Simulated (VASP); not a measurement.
# Si (Imma) in VASP: notebook

Runs on Si. Level: PBE. Tasks: relaxation of shape and atoms at fixed volume.

Program: VASP 6.6.1. These are calculated values, not measurements. Logs are shortened: lines on timing, memory, paths and dates and some standing lists are left out, and cuts for length are marked.

## Step 1: The cell of the first run

Symmetry: Imma, No. 74, orthorhombic system. The conventional cell has a = 4.502 Å, b = 4.737 Å, c = 2.550 Å, α = 90.00°, β = 90.00°, γ = 90.00°. Si (site symmetry mm2) has 8 Si at 2.39 to 2.74 Å within 3.2 Å.

## Step 2: Relaxation of shape and atoms at fixed volume, PBE

The input, INCAR:

```
SYSTEM = Si
ALGO = Normal
EDIFF = 1E-7
EDIFFG = -0.01
ENCUT = 500
GGA = PE
GGA_COMPAT = .FALSE.
IBRION = 2
ISIF = 4
ISMEAR = 0
LASPH = .TRUE.
LCHARG = .FALSE.
LREAL = .FALSE.
LWAVE = .FALSE.
NELM = 120
NELMIN = 4
NSW = 60
PREC = Accurate
SIGMA = 0.05
```

The input, KPOINTS:

```
k-points
0
G
  13 13 13
  0 0 0
```

The input, POSCAR:

```
Si
1.0
   -2.2510000000      2.3685000000      1.2750000000
    2.2510000000     -2.3685000000      1.2750000000
    2.2510000000      2.3685000000     -1.2750000000
Si
2
Direct
    0.8070000000      0.0570000000      0.7500000000
    0.1930000000      0.9430000000      0.2500000000
```

Potentials or basis: VASP PAW PBE potentials, release 64 (Si).

On the command line:

```sh
$ cat potpaw_PBE.64/Si/POTCAR > POTCAR
$ mpirun -np 1 vasp_std > vasp.out
```

OUTCAR:

```text
SYSTEM = Si
   EDIFF = 1E-7
   EDIFFG = -0.01
   ENCUT = 500
   GGA = PE
   IBRION = 2
   ISIF = 4
   ISMEAR = 0
   LASPH = .TRUE.
   LREAL = .FALSE.
   NELM = 120
   NELMIN = 4
   NSW = 60
   PREC = Accurate

 ion  position               nearest neighbor table
   1  0.807  0.057  0.750-   2 2.39   2 2.39   2 2.46   2 2.46   2 2.74   2 2.74
   2  0.193  0.943  0.250-   1 2.39   1 2.39   1 2.46   1 2.46   1 2.74   1 2.74

  LATTYP: Found a body centered orthorhombic cell.
 ALAT       =     2.5500000000
 B/A-ratio  =     1.7654901961
 C/A-ratio  =     1.8576470588

  Lattice vectors:

 A1 = (   2.2510000000,  -2.3685000000,   1.2750000000)
 A2 = (  -2.2510000000,  -2.3685000000,  -1.2750000000)
 A3 = (   2.2510000000,   2.3685000000,  -1.2750000000)

Analysis of symmetry for initial positions (statically):
=====================================================================
 Subroutine PRICEL returns:
 Original cell was already a primitive cell.

 Routine SETGRP: Setting up the symmetry group for a
 body centered orthorhombic supercell.

 Subroutine GETGRP returns: Found  8 space group operations
 (whereof  4 operations were pure point group operations)
 out of a pool of  8 trial point group operations.

The static configuration has the point symmetry C_2h.
 The point group associated with its full space group is D_2h.

Analysis of symmetry for dynamics (positions and initial velocities):
=====================================================================
 Subroutine PRICEL returns:
 Original cell was already a primitive cell.

 Routine SETGRP: Setting up the symmetry group for a
 body centered orthorhombic supercell.

 Subroutine GETGRP returns: Found  8 space group operations
 (whereof  4 operations were pure point group operations)
 out of a pool of  8 trial point group operations.

The dynamic configuration has the point symmetry C_2h.
 The point group associated with its full space group is D_2h.

 Subroutine INISYM returns: Found  8 space group operations
 (whereof  4 operations are pure point group operations),
 and found     1 'primitive' translations

----------------------------------------------------------------------------------------

                                     Primitive cell

  volume of cell :      27.1906

  direct lattice vectors                    reciprocal lattice vectors
    -2.251000000  2.368500000  1.275000000     0.000000000  0.211104074  0.392156863
     2.251000000 -2.368500000  1.275000000     0.222123501  0.000000000  0.392156863
     2.251000000  2.368500000 -1.275000000     0.222123501  0.211104074  0.000000000

  length of vectors
     3.507480328  3.507480328  3.507480328     0.445367191  0.450694857  0.306437236

  position of ions in fractional coordinates (direct lattice)
     0.807000000  0.057000000  0.750000000
     0.193000000  0.943000000  0.250000000

  ion indices of the primitive-cell ions
   primitive index   ion index
                 1           1
                 2           2

----------------------------------------------------------------------------------------

 KPOINTS: k-points

Automatic generation of k-mesh.
 Grid dimensions read from file:
 generate k-points for:   13   13   13

 Generating k-lattice:

  Cartesian coordinates                     Fractional coordinates (reciprocal lattice)
     0.000000000  0.016238775  0.030165913     0.076923077  0.000000000  0.000000000
     0.017086423  0.000000000  0.030165913    -0.000000000  0.076923077  0.000000000
     0.017086423  0.016238775  0.000000000    -0.000000000  0.000000000  0.076923077

  Length of vectors
     0.034259015  0.034668835  0.023572095

  Shift w.r.t. Gamma in fractional coordinates (k-lattice)
     0.000000000  0.000000000  0.000000000

 Subroutine IBZKPT returns following result:
 ===========================================

 Found    343 irreducible k-points:

 Following reciprocal coordinates:
            Coordinates               Weight
  0.000000  0.000000  0.000000      1.000000
  0.076923  0.000000  0.000000      4.000000
  0.153846  0.000000 -0.000000      4.000000
  0.230769  0.000000  0.000000      4.000000
  0.307692  0.000000 -0.000000      4.000000
  0.384615  0.000000 -0.000000      4.000000
[... 16 lines left out ...]
  0.153846  0.153846  0.000000      8.000000
  0.230769  0.153846  0.000000      8.000000
 [... further k-points ...]
   k-points           NKPTS =    343   k-points in BZ     NKDIM =    343   number of bands    NBANDS=      8
   number of dos      NEDOS =    301   number of ions     NIONS =      2
   total plane-waves  NPLWV =  21952
   dimension x,y,z NGX =    28 NGY =   28 NGZ =   28
   dimension x,y,z NGXF=    56 NGYF=   56 NGZF=   56
   ions per type =               2
   NGX,Y,Z   is equivalent  to a cutoff of  13.27, 13.27, 13.27 a.u.
   NGXF,Y,Z  is equivalent  to a cutoff of  26.54, 26.54, 26.54 a.u.
 SYSTEM =  Si
   PREC   = accura    normal or accurate (medium, high low for compatibility)
   ISTART =      0    job   : 0-new  1-cont  2-samecut
   ICHARG =      2    charge: 1-file 2-atom 10-const
   ISPIN  =      1    spin polarized calculation?
   LNONCOLLINEAR =      F non collinear calculations
   LSORBIT =      F    spin-orbit coupling
   LASPH  =      T    aspherical Exc in radial PAW
   ENCUT  =  500.0 eV  36.75 Ry    6.06 a.u.   6.39  6.39  6.39*2*pi/ulx,y,z
   NELM   =    120;   NELMIN=  4; NELMDL= -5     # of ELM steps
   EDIFF  = 0.1E-06   stopping-criterion for ELM
   LREAL  =      F    real-space projection
   EDIFFG = -.1E-01   stopping-criterion for IOM
   NSW    =     60    number of steps for IOM
   IBRION =      2    ionic relax: 0-MD 1-quasi-New 2-CG
   NFREE  =      1    steps in history (QN), initial steepest desc. (CG)
   ISIF   =      4    stress and relaxation
   ISYM   =      2    0-nonsym 1-usesym 2-fastsym
   POTIM  = 0.5000    time-step for ionic-motion
   TEBEG  =    0.0;   TEEND  =   0.0 temperature during run
   PSTRESS=    0.0 pullay stress
   NELECT =       8.0000    total number of electrons
   NUPDOWN=      -1.0000    fix difference up-down
   EMIN   =  10.00;   EMAX   =-10.00  energy-range for DOS
   EFERMI =   0.00;   METHOD = LEGACY
   ISMEAR =     0;   SIGMA  =   0.05  broadening in eV -4-tet -1-fermi 0-gaus
   EFERMI_NEDOS =   21; number of points for ismear=-14 and -15
   IALGO  =     38    algorithm
   IMIX   =      4    mixing-type and parameters
     AMIX     =   0.40;   BMIX     =  1.00
     AMIX_MAG =   1.60;   BMIX_MAG =  1.00
  volume/ion in A,a.u.               =      13.60        91.75
  Fermi-wavevector in a.u.,A,eV,Ry     =   1.088843  2.057614 16.130773  1.185578
  Thomas-Fermi vector in A             =   2.225033
   LORBIT       =      0    0 simple, 1 ext, 2 COOP (PROOUT), +10 PAW based schemes
   GGA     = PE    functional components
   LHFCALC =     F    Hartree Fock is set to
   AEXX    =    0.0000 exact exchange contribution
   IVDW    =     0    specifies the selected vdW correction
   LEPSILON=     F    determine dielectric tensor
   LRPA    =     F    only Hartree local field effects (RPA)
 conjugate gradient relaxation of ions
 non-spin polarized calculation
 Gauss-broadening in eV      SIGMA  =   0.05
  energy-cutoff  :      500.00
  volume of cell :       27.19
 maximum number of plane-waves:       708
 NGX is ok and might be reduce to    28
   NGX = 13   NGY = 13   NGZ = 13

--------------------------------------- Ionic step        1  -------------------------------------------

 number of electron       8.0000000 magnetization

 Free energy of the ion-electron system (eV)
  ---------------------------------------------------
  ext. energy  EPLUGINS =         0.00000000
  ---------------------------------------------------
  free energy    TOTEN  =       -10.10854944 eV

  energy without entropy =      -10.10736254  energy(sigma->0) =      -10.10795599

------------------------ aborting loop because EDIFF is reached ----------------------------------------

  FORCE on cell =-STRESS in cart. coord.  units (eV):
  Direction    XX          YY          ZZ          XY          YZ          ZX
  --------------------------------------------------------------------------------------
  -------------------------------------------------------------------------------------
  Total        2.4903177      3.0742006      2.4164933      0.0000000      0.0000000      0.0000000
  in kB      146.7392436    181.1439052    142.3892196      0.0000000      0.0000000      0.0000000
  external PRESSURE =     156.7574562 kB  Pullay stress =       0.0000000 kB
[... 89 lines left out ...]
  FREE ENERGIE OF THE ION-ELECTRON SYSTEM (eV)
  ---------------------------------------------------
  free  energy   TOTEN  =       -10.1107476220 eV

  energy  without entropy=      -10.1099693009  energy(sigma->0) =      -10.11035846

[... ionic steps 4 to 17 ...]

--------------------------------------- Ionic step       18  -------------------------------------------

 number of electron       8.0000000 magnetization

------------------------ aborting loop because EDIFF is reached ----------------------------------------

  FORCE on cell =-STRESS in cart. coord.  units (eV):
  Direction    XX          YY          ZZ          XY          YZ          ZX
  --------------------------------------------------------------------------------------
  -------------------------------------------------------------------------------------
  Total        2.4112925      2.3199506      2.3854272      0.0000000     -0.0000000      0.0000000
  in kB      142.0827720    136.7005502    140.5586884      0.0000000     -0.0000000      0.0000000
  external PRESSURE =     139.7806702 kB  Pullay stress =       0.0000000 kB
[... 57 lines left out ...]
  energy  without entropy=      -10.1170569894  energy(sigma->0) =      -10.11762883

--------------------------------------- Ionic step       20  -------------------------------------------

 number of electron       8.0000000 magnetization

 Free energy of the ion-electron system (eV)
  ---------------------------------------------------
  ext. energy  EPLUGINS =         0.00000000
  ---------------------------------------------------
  free energy    TOTEN  =       -10.11820870 eV

  energy without entropy =      -10.11707644  energy(sigma->0) =      -10.11764257

 E-fermi :  10.6989     XC(G=0): -11.3796

 val. band max:       10.6983776831   @ k =   0.4615  -0.0769   0.0769
 cond. band min:      10.6991641346   @ k =   0.1538   0.1538   0.0000
 fundamental gap:      0.0007864515
 Fermi energy:        10.6988798888

 k-point     1 :       0.0000    0.0000    0.0000
  band No.  band energies     occupation
      1      -4.1299      2.00000
      2       7.5483      2.00000
      3       8.4787      2.00000
      4       9.0576      2.00000
      5      11.8398      0.00000
      6      18.2260      0.00000
      7      19.1617      0.00000
      8      20.2939      0.00000
[... 243 lines left out ...]
 k-point    24 :       0.2308    0.1538    0.0000
  band No.  band energies     occupation
      1      -0.3725      2.00000
      2       7.4637      2.00000
      3       7.5980      2.00000
      4       9.3628      2.00000
      5      10.9833      0.00000
      6      13.4739      0.00000
      7      14.2403      0.00000
      8      14.6979      0.00000

 [... further k-points ...]
[... 5 lines left out ...]
  --------------------------------------------------------------------------------------
  -------------------------------------------------------------------------------------
  Total        2.3751613      2.3753170      2.3643063      0.0000000     -0.0000000      0.0000000
  in kB      139.9537805    139.9629559    139.3141627      0.0000000     -0.0000000      0.0000000
  external PRESSURE =     139.7436330 kB  Pullay stress =       0.0000000 kB
[... 17 lines left out ...]
  FREE ENERGIE OF THE ION-ELECTRON SYSTEM (eV)
  ---------------------------------------------------
  free  energy   TOTEN  =       -10.1182086990 eV

  energy  without entropy=      -10.1170764444  energy(sigma->0) =      -10.11764257

 reached required accuracy - stopping structural energy minimisation
```

It took 6.7 min on 1 thread of Intel Xeon 6975P-C (Granite Rapids), shared host; peak memory 0.19 GiB.

Results:

* Free energy: -10.1182 eV
* Energy gained by relaxing: 4.8 meV/atom
* Ionic steps: 20
* Pressure after relaxing: 14.0 GPa
* Band gap on the k mesh: zero (band 4 reaches 14.09 eV, above the bottom of band 5 at 6.36 eV)

Step by step:
| step | energy change (eV) | largest force (eV/Å) | pressure (GPa) | volume (Å³) |
| --- | --- | --- | --- | --- |
| 1 | 0.0000 | 0.0072 | 15.68 | 27.19 |
| 2 | -0.0017 | 0.0514 | 15.43 | 27.19 |
| 3 | -0.0022 | 0.0338 | 15.49 | 27.19 |
| 4 | -0.0022 | 0.0316 | 15.50 | 27.19 |
| 5 | -0.0024 | 0.0388 | 15.51 | 27.19 |
| 6 | -0.0026 | 0.0523 | 15.50 | 27.19 |
| 7 | -0.0028 | 0.0532 | 15.46 | 27.19 |
| 8 | -0.0031 | 0.0568 | 15.35 | 27.19 |
| 9 | -0.0037 | 0.0627 | 15.13 | 27.19 |
| 10 | -0.0049 | 0.0647 | 14.79 | 27.19 |
| 11 | -0.0052 | 0.0618 | 14.75 | 27.19 |
| 12 | -0.0059 | 0.0539 | 14.65 | 27.19 |
| 13 | -0.0072 | 0.0415 | 14.46 | 27.19 |
| 14 | -0.0088 | 0.0182 | 14.18 | 27.19 |
| 15 | -0.0091 | 0.0001 | 14.03 | 27.19 |
| 16 | -0.0096 | 0.0014 | 13.98 | 27.19 |
| 17 | -0.0096 | 0.0017 | 13.98 | 27.19 |
| 18 | -0.0096 | 0.0019 | 13.98 | 27.19 |
| 19 | -0.0097 | 0.0018 | 13.97 | 27.19 |
| 20 | -0.0097 | 0.0018 | 13.97 | 27.19 |

Final structure:
```xyz
2
Lattice="-2.2108 2.4097 1.2760 2.2108 -2.4097 1.2760 2.2108 2.4097 -1.2760" Properties=species:S:1:pos:R:3 pbc="T T T"
Si    2.2108    1.2048    1.2630
Si    0.0000    1.2048    0.0130
```

(Continued in part 2 of 2.)
